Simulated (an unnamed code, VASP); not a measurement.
**NbB2: VASP beside the unnamed code**

Aim: how closely do two programs agree when they are given the same cell, functional and k mesh?

Calculated with the unnamed code; plane waves, with VASP 6.6.1 beside it; relaxation of cell and atoms at r2SCAN.

## 1. The structure

It takes space group P6/mmm (No. 191, hexagonal). The conventional cell has a = 3.110 Å, b = 3.110 Å, c = 3.270 Å, α = 90.00°, β = 90.00°, γ = 120.00°. Nb has 12 B at 2.43 Å nearest. Nearest to B lie 3 B at 1.80 Å and 6 Nb at 2.43 Å. Farther neighbours are not listed.

## 2. VASP: relaxation of cell and atoms, r2SCAN

The relaxed volume is the usual yardstick between codes: its relative difference is about their pressure difference at one cell divided by the bulk modulus.

Lines of VASP's logs that name or quote its potential files are left out.

INCAR reads:

```
SYSTEM = NbB2
PREC = Accurate
ENCUT = 520
EDIFF = 1E-06
NELM = 100
ISMEAR = -1
SIGMA = 0.05
LREAL = .FALSE.
ALGO = Normal
METAGGA = R2SCAN
LASPH = .TRUE.
NBANDS = 15
LORBIT = 11
LWAVE = .FALSE.
LCHARG = .FALSE.
KPAR = 2
IBRION = 2
NSW = 60
ISIF = 3
EDIFFG = -0.01
```

POSCAR reads:

```
NbB2
1.0
    3.1100000000      0.0000000000      0.0000000000
   -1.5550000000      2.6933390058      0.0000000000
    0.0000000000      0.0000000000      3.2700000000
Nb B
1 2
Direct
    0.0000000000      0.0000000000      0.0000000000
    0.3333333333      0.6666666667      0.5000000000
    0.6666666667      0.3333333333      0.5000000000
```

KPOINTS reads:

```
Automatic mesh
0
Gamma
10 10 8
0 0 0
```

Potentials, in the order of the species: Nb_sv and B (PBE family, release 64).

The run is started by

```
$ mpirun -np 2 vasp_std
```

Numbers of over 12 decimals in the logs are rounded to 6 here.

The program printed:

```text
[banner, memory and clock lines left out]
running    2 mpi-ranks, on    1 nodes
 distrk:  each k-point on    1 cores,    2 groups
 distr:  one band on    1 cores,    1 groups

 POSCAR found type information on POSCAR NbB
 POSCAR found :  2 types and       3 ions
|                                                                             |
|               ----> ADVICE to this user running VASP <----                  |
|                                                                             |
|     You enforced a specific xc type in the INCAR file but a different       |
|     [... a line on the potential file left out ...]
|     I HOPE YOU KNOW WHAT YOU ARE DOING!                                     |
|                                                                             |

 LDA part: xc-table for (None), standard interpolation
 POSCAR, INCAR and KPOINTS ok, starting setup
 FFT: planning ... GRIDC
 FFT: planning ... GRID_SOFT
 FFT: planning ... GRID
 WAVECAR not read
 entering main loop
       N       E                     dE             d eps       ncg     rms          rms(c)
DAV:   1     0.124618325443E+03    0.12462E+03   -0.10146E+04  2100   0.128E+03
DAV:   2    -0.441635089984E+02   -0.16878E+03   -0.16399E+03  2611   0.436E+02
DAV:   3    -0.508202247835E+02   -0.66567E+01   -0.65370E+01  3434   0.736E+01
DAV:   4    -0.511207012892E+02   -0.30048E+00   -0.29987E+00  2784   0.144E+01
DAV:   5    -0.511301963771E+02   -0.94951E-02   -0.94899E-02  3404   0.230E+00    0.140E+01
DAV:   6    -0.417214949581E+02    0.94087E+01   -0.10365E+01  3414   0.342E+01    0.264E+00
DAV:   7    -0.417750126291E+02   -0.53518E-01   -0.32937E-01  2465   0.518E+00    0.145E+00
DAV:   8    -0.417901156945E+02   -0.15103E-01   -0.38614E-02  3671   0.196E+00    0.315E-01
DAV:   9    -0.417911926601E+02   -0.10770E-02   -0.29333E-03  2984   0.542E-01    0.113E-01
DAV:  10    -0.417912119810E+02   -0.19321E-04   -0.36880E-04  3080   0.202E-01    0.372E-02
DAV:  11    -0.417912200231E+02   -0.80421E-05   -0.25134E-05  2779   0.496E-02    0.171E-02
DAV:  12    -0.417912182163E+02    0.18068E-05   -0.34414E-06  2442   0.208E-02    0.795E-03
DAV:  13    -0.417912187202E+02   -0.50394E-06   -0.68986E-07  1561   0.102E-02
   1 F= -.41791219E+02 E0= -.41786516E+02  d E =-.417912E+02
[...]
2 F= -.41795128E+02 E0= -.41790373E+02  d E =-.390934E-02
[...]
3 F= -.41797707E+02 E0= -.41793018E+02  d E =-.648865E-02
[...]
4 F= -.41799442E+02 E0= -.41794703E+02  d E =-.173485E-02
 trial-energy change:   -0.001735  1 .order   -0.001794   -0.004602    0.001015
 step:   0.7462(harm=  0.7551)  dis= 0.00000  next Energy=   -41.799539 (dE=-0.183E-02)
 bond charge predicted
       N       E                     dE             d eps       ncg     rms          rms(c)
DAV:   1    -0.417998428994E+02   -0.40033E-03   -0.18707E-02  2527   0.155E+00    0.118E-01
DAV:   2    -0.417995904872E+02    0.25241E-03   -0.10769E-03  2816   0.358E-01    0.537E-02
DAV:   3    -0.417995407124E+02    0.49775E-04   -0.16874E-04  3218   0.125E-01    0.204E-02
DAV:   4    -0.417995410642E+02   -0.35172E-06   -0.20296E-05  3421   0.341E-02    0.921E-03
DAV:   5    -0.417995405745E+02    0.48970E-06   -0.24644E-06  2837   0.141E-02
   5 F= -.41799541E+02 E0= -.41794821E+02  d E =-.183320E-02
 curvature:  -0.46 expect dE=-0.543E-05 dE for cont linesearch -0.571E-10
 trial: gam= 0.02358 g(F)=  0.934E-48 g(S)=  0.117E-04 ort =-0.871E-06 (trialstep = 0.887E+00)
 search vector abs. value=  0.151E-04
 reached required accuracy - stopping structural energy minimisation
```

OUTCAR, selected parts (step 2):

```text
ion  position               nearest neighbor table
   1  0.000  0.000  0.000-   2 2.43   3 2.43   2 2.43   3 2.43   3 2.43   3 2.43   2 2.43   2 2.43
                             3 2.43   3 2.43   2 2.43   2 2.43
   2  0.333  0.667  0.500-   3 1.80   3 1.80   3 1.80   1 2.43   1 2.43   1 2.43   1 2.43   1 2.43
                             1 2.43
   3  0.667  0.333  0.500-   2 1.80   2 1.80   2 1.80   1 2.43   1 2.43   1 2.43   1 2.43   1 2.43
                             1 2.43

  LATTYP: Found a hexagonal cell.
 ALAT       =     3.1100000000
 C/A-ratio  =     1.0514469453

 Subroutine GETGRP returns: Found 24 space group operations
 (whereof 24 operations were pure point group operations)

The static configuration has the point symmetry D_6h.

 Found     70 irreducible k-points:

   k-points           NKPTS =     70   k-points in BZ     NKDIM =     70   number of bands    NBANDS=     15

   dimension x,y,z NGX =    24 NGY =   24 NGZ =   24
   dimension x,y,z NGXF=    48 NGYF=   48 NGZF=   48

   ENCUT  =  520.0 eV  38.22 Ry    6.18 a.u.   5.78  5.78  6.08*2*pi/ulx,y,z

   NELECT =      19.0000    total number of electrons

 k-points in reciprocal lattice and weights: Automatic mesh
   0.00000000  0.00000000  0.00000000       0.001
   0.10000000 -0.00000000  0.00000000       0.007
   0.20000000 -0.00000000  0.00000000       0.007
   0.30000000 -0.00000000  0.00000000       0.007
   0.40000000 -0.00000000  0.00000000       0.007
   0.50000000 -0.00000000  0.00000000       0.004
   0.10000000  0.10000000  0.00000000       0.007
   0.20000000  0.10000000  0.00000000       0.015
   0.30000000  0.10000000  0.00000000       0.015
[...]
0.40000000  0.20000000  0.50000000       0.007
   0.30000000  0.30000000  0.50000000       0.007

 average (electrostatic) potential at core
       1 -82.1484       2 -22.0858       3 -22.0858

 E-fermi :  12.6271

 k-point     1 :       0.0000    0.0000    0.0000
  band No.  band energies     occupation
    ...
      5      -2.6095      2.00000
      6       8.1227      2.00000
      7       8.1227      2.00000
      8       8.2031      2.00000
      9       9.2193      2.00000
     10      13.9554      0.00000
     11      13.9554      0.00000
     12      15.9671      0.00000
     13      15.9671      0.00000
     14      17.0783      0.00000
    ...

 k-point     2 :       0.1000   -0.0000    0.0000
  band No.  band energies     occupation
    ...
      5      -2.3926      2.00000
      6       7.5612      2.00000
      7       8.1758      2.00000
      8       8.3628      2.00000
      9       8.8909      2.00000
     10      13.8485      0.00000
     11      14.4415      0.00000
     12      14.8266      0.00000
     13      15.1176      0.00000
     14      17.8711      0.00000
    ...

 k-point     3 :       0.2000   -0.0000    0.0000
  band No.  band energies     occupation
    ...
      5      -1.7725      2.00000
      6       6.2867      2.00000
      7       8.2388      2.00000
      8       8.2608      2.00000
      9       8.6476      2.00000
     10      13.5838      0.00000
     11      13.7309      0.00000
     12      14.5255      0.00000
     13      15.2681      0.00000
     14      18.6699      0.00000
    ...

  Total        0.0114449      0.0114449      0.0215716      0.0000000     -0.0000000      0.0000000
  in kB        0.6627046      0.6627046      1.2490806      0.0000000     -0.0000000      0.0000000
  external PRESSURE =       0.8581632 kB  Pullay stress =       0.0000000 kB

  energy-cutoff  :      520.00
  volume of cell :       27.67
      direct lattice vectors                 reciprocal lattice vectors
     3.101665757  0.000000000  0.000000000     0.322407402  0.186142001  0.000000000
    -1.550832878  2.686121339 -0.000000000    -0.000000000  0.372284001  0.000000000
     0.000000000 -0.000000000  3.321101715    -0.000000000  0.000000000  0.301104900

 POSITION                                       TOTAL-FORCE (eV/Angst)
 -----------------------------------------------------------------------------------
      0.00000      0.00000      0.00000        -0.000000     -0.000000      0.000000
     -0.00000      1.79075      1.66055         0.000000      0.000000     -0.000000
      1.55083      0.89537      1.66055        -0.000000     -0.000000      0.000000
 -----------------------------------------------------------------------------------
    total drift:                               -0.000000      0.000000      0.000000

  FREE ENERGIE OF THE ION-ELECTRON SYSTEM (eV)
  ---------------------------------------------------
  free  energy   TOTEN  =       -41.7995405745 eV

  energy  without entropy=      -41.7901010534  energy(sigma->0) =      -41.79482081

 reached required accuracy - stopping structural energy minimisation

 total charge
# of ion       s       p       d       tot
------------------------------------------
    1        2.149   6.055   2.528  10.732
    2        0.679   1.293   0.000   1.972
    3        0.679   1.293   0.000   1.972
--------------------------------------------------
tot          3.506   8.642   2.528  14.676

[... 3 further parts left out ...]
```

The run keeps the 24 symmetry operations of its start, so it cannot find a distortion of lower symmetry.

## 3. The unnamed code: relaxation of cell and atoms, r2SCAN

The unnamed code runs on its default PAW (the set named soft_2) files.

The same cell, functional, mesh and smearing now go to the unnamed code, which takes its cutoff from its data sets.

input.yaml reads:

```yaml
crystal:
  lattice:
    - [3.11, 0.0, 0.0]
    - [-1.555, 2.6933390058, 0.0]
    - [0.0, 0.0, 3.27]
  atoms:
    - { symbol: Nb, position: [0.0, 0.0, 0.0] }
    - { symbol: B, position: [0.3333333333, 0.6666666667, 0.5] }
    - { symbol: B, position: [0.6666666667, 0.3333333333, 0.5] }
hamiltonian:
  xc: r2scan
  pseudopotentials: { kind: paw }
kpoints:
  mp_grid: { grid: [10, 10, 8] }
scf:
  occupations: { method: fermi_dirac, width: 0.05 }
relax:
  f_tol: 0.01
  max_steps: 60
  cell: { stress_tol: 0.05 }
output:
  forces: true
  stress: true
```

The run is started by

```
$ dft run input.yaml --threads 4 --pin off --max-ram 9216MiB --backend cpu --events-out ev --progress --plain --runs-dir out
```

The program printed:

```text
Engine: dft, aarch64-unknown-linux-gnu
Pseudopotentials: kind: paw
Pseudopotential: Nb, paw, valence charge 13, recommended cutoff 500 eV (meta_gga), Nb.paw
Pseudopotential: B, paw, valence charge 3, recommended cutoff 500 eV (meta_gga), B.paw
Functional definition: r2SCAN
  parameter k0 = 0.174
  parameter k1 = 0.065
  parameter a1 = 4.9479
  exchange = r2scan_x(k0 = k0, k1 = k1, a1 = a1)
  correlation = r2scan_c
Crystal: 3 atoms, lattice volume = 27.390 Å³
Basis set: ecut = 500 eV, 719 PW (Γ), exchange–correlation on 96×96×96 points (64 copies of the dense FFT grid, shifted against one another)
Bands: 14, of which v1, the nominal top of the filled ones, is band 10 counted from 1 (9 counted from 0)
Symmetry: 24 space group operations
Space group: P6/mmm (ITA 191), of the structure as read, at distance tolerance 3.0e-5 Å
k-points: 70 of 800
Non-local potential: Nb, projectors of the file, l = 0: 3, l = 1: 2, l = 2: 2, l = 3: 1
Non-local potential: B, projectors of the file, l = 0: 2, l = 1: 2, l = 2: 1
PAW form: soft (Blöchl's): semilocal exchange-correlation on the pseudo side does not see the compensation charge
PAW frozen core: Nb, regenerated for the run's functional (the file was generated under x = pbe(κ = 0.804, μ = 0.219515), c = pbe(β = 0.066725))
PAW frozen core: B, regenerated for the run's functional (the file was generated under x = pbe(κ = 0.804, μ = 0.219515), c = pbe(β = 0.066725))
PAW one-centre angular grid: Nb, 590 points (default); XC on 160 Gauss nodes
PAW one-centre angular grid: B, 302 points (default); XC on 160 Gauss nodes
Initial density: superposition of atomic densities (neutral atoms: chi_scale 0, normalization atom), corrected by the library's trained network
Initial wavefunctions: pseudopotential atomic-orbital guess
Functional: x = r2scan, c = r2scan; τ floored in thin density (d = 2e-4 eV/Å³)
SCF iter   1: F=—  HF=-4878.956054 eV  |F-HF|=—  |Δ(HF+E_count)|=         —  Δρ=7.41e-3  dr2=7.83e-3  dr2_τ=2.75e-1  ethr=1.77e-3  ⟨swp⟩=5.9  Hψ=5645  notcnv=0
preconditioner: auto → none  [metal: Δε(μ)=0.038 eV  Ē_g=10.022 eV  σ=0.050 eV  W_gap=0.19  n_scr=8 (ndim 8)  ℏωp=23.5 eV  f_vac=0.000  D(μ)=1.18/eV (n_scr^D=8)  sad-step TF]
SCF iter   2: F=—  HF=-4878.995697 eV  |F-HF|=—  |Δ(HF+E_count)|=   3.96e-2  Δρ=4.92e-3  dr2=3.10e-3  dr2_τ=1.77e-4  ethr=4.12e-5  ⟨swp⟩=2.0  Hψ=2286  notcnv=0  defer=12
SCF iter   3: F=—  HF=-4878.996113 eV  |F-HF|=—  |Δ(HF+E_count)|=   4.16e-4  Δρ=2.06e-3  dr2=2.26e-3  dr2_τ=1.70e-4  ethr=1.63e-5  ⟨swp⟩=2.1  Hψ=1522  notcnv=0  defer=12
SCF iter   4: F=—  HF=-4878.995514 eV  |F-HF|=—  |Δ(HF+E_count)|=   5.99e-4  Δρ=5.08e-4  dr2=4.84e-5  dr2_τ=1.11e-5  ethr=1.19e-5  ⟨swp⟩=2.2  Hψ=1363  notcnv=0  defer=12
SCF iter   5: F=—  HF=-4878.995520 eV  |F-HF|=—  |Δ(HF+E_count)|=   5.58e-6  Δρ=1.23e-4  dr2=2.38e-6  dr2_τ=5.09e-7  ethr=2.55e-7  ⟨swp⟩=2.3  Hψ=1486  notcnv=0  defer=12
SCF iter   6: F=—  HF=-4878.995521 eV  |F-HF|=—  |Δ(HF+E_count)|=   1.26e-6  Δρ=4.31e-5  dr2=2.22e-7  dr2_τ=2.84e-8  ethr=1.25e-8  ⟨swp⟩=2.8  Hψ=1556  notcnv=0  defer=12
SCF iter   7: F=-4878.995521 eV  HF=-4878.995521 eV  |F-HF|=2.93e-9  |Δ(HF+E_count)|=   7.49e-8  Δρ=4.59e-6  dr2=2.47e-9  dr2_τ=5.12e-10  ethr=5.26e-10  ⟨swp⟩=4.1  Hψ=3205  notcnv=0
SCF 1 converged in 7 iterations: F = -4878.995521 eV  dr2 = 2.47e-9
  greatest PAW one-centre occupation: 1.000 electrons in one spin orbital (limit 2), on the Nb atom at site 0 (counted from 0), in its partial waves of l = 0
relax step   1: F+E_penalty+E_count = -4878.99552085 eV  Δ(F+E_penalty+E_count) = +0.000e0 eV  max|allowed force component| = 2.405e-16 eV/Å  Δτ_max = 0.0000 Å  P = +3.011 GPa  Ω = 27.390 Å³  (7 SCF iters, dr2 threshold 1.00e-7 eV, accepted)
[...]
relax step   2: F+E_penalty+E_count = -4879.00339184 eV  Δ(F+E_penalty+E_count) = -7.871e-3 eV  max|allowed force component| = 2.159e-16 eV/Å  Δτ_max = 0.0000 Å  P = -1.460 GPa  Ω = 27.845 Å³  energy of the carried Pulay correction = -2.164e-4 eV  (6 SCF iters, dr2 threshold 3.00e-7 eV, accepted)
[...]
relax step   3: F+E_penalty+E_count = -4879.00444141 eV  Δ(F+E_penalty+E_count) = -1.050e-3 eV  max|allowed force component| = 1.234e-16 eV/Å  Δτ_max = 0.0000 Å  P = -0.130 GPa  Ω = 27.710 Å³  energy of the carried Pulay correction = -1.540e-4 eV  (5 SCF iters, dr2 threshold 3.00e-7 eV, accepted)
[...]
relax step   4: F+E_penalty+E_count = -4879.00446748 eV  Δ(F+E_penalty+E_count) = -2.606e-5 eV  max|allowed force component| = 5.428e-16 eV/Å  Δτ_max = 0.0000 Å  P = +0.018 GPa  Ω = 27.694 Å³  energy of the carried Pulay correction = -1.464e-4 eV  (3 SCF iters, dr2 threshold 2.07e-7 eV, accepted)
[...]
relax step   5: F+E_penalty+E_count = -4879.00463994 eV  Δ(F+E_penalty+E_count) = -1.725e-4 eV  max|allowed force component| = 5.551e-16 eV/Å  Δτ_max = 0.0000 Å  P = +0.024 GPa  Ω = 27.694 Å³  stress off target by 2.80e-2 GPa  SCF on the basis re-selected at this cell (its energy is not comparable with the rows above)  (5 SCF iters)
basis re-selected at this cell: Δ(F+E_penalty+E_count) = -1.725e-4 eV, ΔP = +0.006 GPa vs the last step (what re-selecting the basis moved, of the pressure what is left beyond the Pulay correction that the steps carried, after the strain that the cell walked since its last selection, with what the two solves' SCF thresholds leave and, on support functions, any second-order correction that the steps lacked; it is no measure of the basis error at this ecutwfc). The dense FFT grid was sized anew with the basis: this SCF ran on 24×24×25 points, the steps before it on 24×24×24, so part of this shift can come from that change (see relax.cell in the input reference). [rest of the remark cut]
SCF converged after 5 iterations
Free energy (F): -4879.004640 eV
Harris-Foulkes:  -4879.004640 eV  (|F-HF|=2.09e-11)
Internal energy: -4878.995168 eV  (E = F + TS)
E sigma→0 (E₀):  -4878.999904 eV
Entropy (-TS):   -0.009472 eV (-3.157 meV/atom)
Fermi energy:    18.542400 eV
--- Per-component energies (eV) ---
  E_band       = -32.834481
  E_kinetic    = 496.099001
  E_local      = -704.912986  (includes V_loc(G=0)·N_el)
  E_nonlocal   = 139.595751
  E_hartree    = 226.865154
  E_xc         = -235.079564
  E_vxc        = -322.869259  (∫ρ·V_xc dr)
  E_paw        = -3250.006575  (= ΣΔE_a)
  E_vpaw       = -113.239022  (= ΣTr[D̂ρ^β])
  E_aug_tail   = 0.000002  (compensation charges beyond the density's cutoff)
  E_vtau       = 18.761707  (kinetic-family band-sum trace: ∫τ·v_τ [+ j·A + Jᵃ·Aᵃ] dr)
  E_ewald      = -1551.326636
  E_core_change = -0.229315  (= ΣΔE_core)
  E_smearing   = -0.009472  (= −TS)
  E_closure    = 0.000000  (closes the sum)
  Σ components = -4879.004640   (vs F -4879.004640, Δ=0.00e0)
--- Forces (eV/Å), atoms counted from 1 ---
  atom   1  Nb     0.00000000     0.00000000     0.00000000
  atom   2  B     -0.00000000     0.00000000     0.00000000
  atom   3  B      0.00000000    -0.00000000    -0.00000000
  max |Σ_I F_I| component: 7.40e-17 eV/Å
--- Stress (GPa, compression-positive) ---
        0.022605      -0.000000       0.000000
       -0.000000       0.022605      -0.000000
       -0.000000      -0.000000       0.027967
  P = ⅓ Tr σ = 0.0244 GPa (0.244 kbar)
--- Relaxed structure (4 steps of the walk, 4 accepted, 1 SCFs on fresh bases) ---
  F+E_penalty+E_count = -4879.00463994 eV   max|allowed force component| = 5.551e-16 eV/Å   (the final SCF, on the basis selected at the relaxed cell)
  cell:  # Å, volume = 27.6943 Å³
    - [3.101512, 0, 0]
    - [-1.550756, 2.685988, 0]
    - [0, 0, 3.324398]
  atoms:
    - { symbol: Nb, position: [0, 0, 0] }
    - { symbol: B, position: [0.333333, 0.666667, 0.5] }
    - { symbol: B, position: [0.666667, 0.333333, 0.5] }
```

It took 4.2 s on 4 threads of Arm Neoverse V2, shared host; peak memory 0.4 GiB; 14 s of CPU time.

## 4. Comparison

Known differences besides the PAW data sets themselves: VASP keeps PBE cores, the unnamed code makes them for the functional; both relaxations stop at a tolerance, which leaves soft axes loose, and VASP keeps its plane-wave basis; the cutoff is 500 eV in the unnamed code and 520 eV in VASP; the unnamed code adds a Pulay correction to the stress that steers its cell, VASP none. Total energies have different zeros and are not compared.

Both answers:

| quantity | unnamed code | VASP | difference |
| --- | --- | --- | --- |
| volume (Å³) | 27.69 | 27.67 | +0.09 % |
| edge a after relaxation, in the typed setting (Å) | 3.102 | 3.102 | -0.01 % |
| edge c after relaxation, in the typed setting (Å) | 3.324 | 3.321 | +0.10 % |

The walks stopped with 0.02 GPa left in the unnamed code and 0.09 GPa in VASP; each walk ends within a tolerance, so the volume difference is uncertain by about these residues over the bulk modulus, most in soft cells.

## 5. Summary of results

```
difference in edge c after relaxation, in the typed setting (relaxation of cell and atoms, r2SCAN) : 0.099 %
```

What this shows: The difference in edge c after relaxation, in the typed setting is 0.099 % (relaxation of cell and atoms, r2SCAN), within the 1.2 % picked in this series as the mark of a large difference, as far as the stopping tolerances let one tell. How closely two codes agree says nothing of how well the functional describes the real material.

[Lines on the potential files, build, host, timing and source positions are cut from VASP's logs without a mark.]

[Logs are printed without paths, hosts, clocks, repeated set-up lines and the standing remarks that a program may print on its own settings, such as how far it seeks lower states.]

[Hosts, paths, dates, database ids (printed as entryN), source tags and the programs' standing remarks are cut or masked in the printed files.]
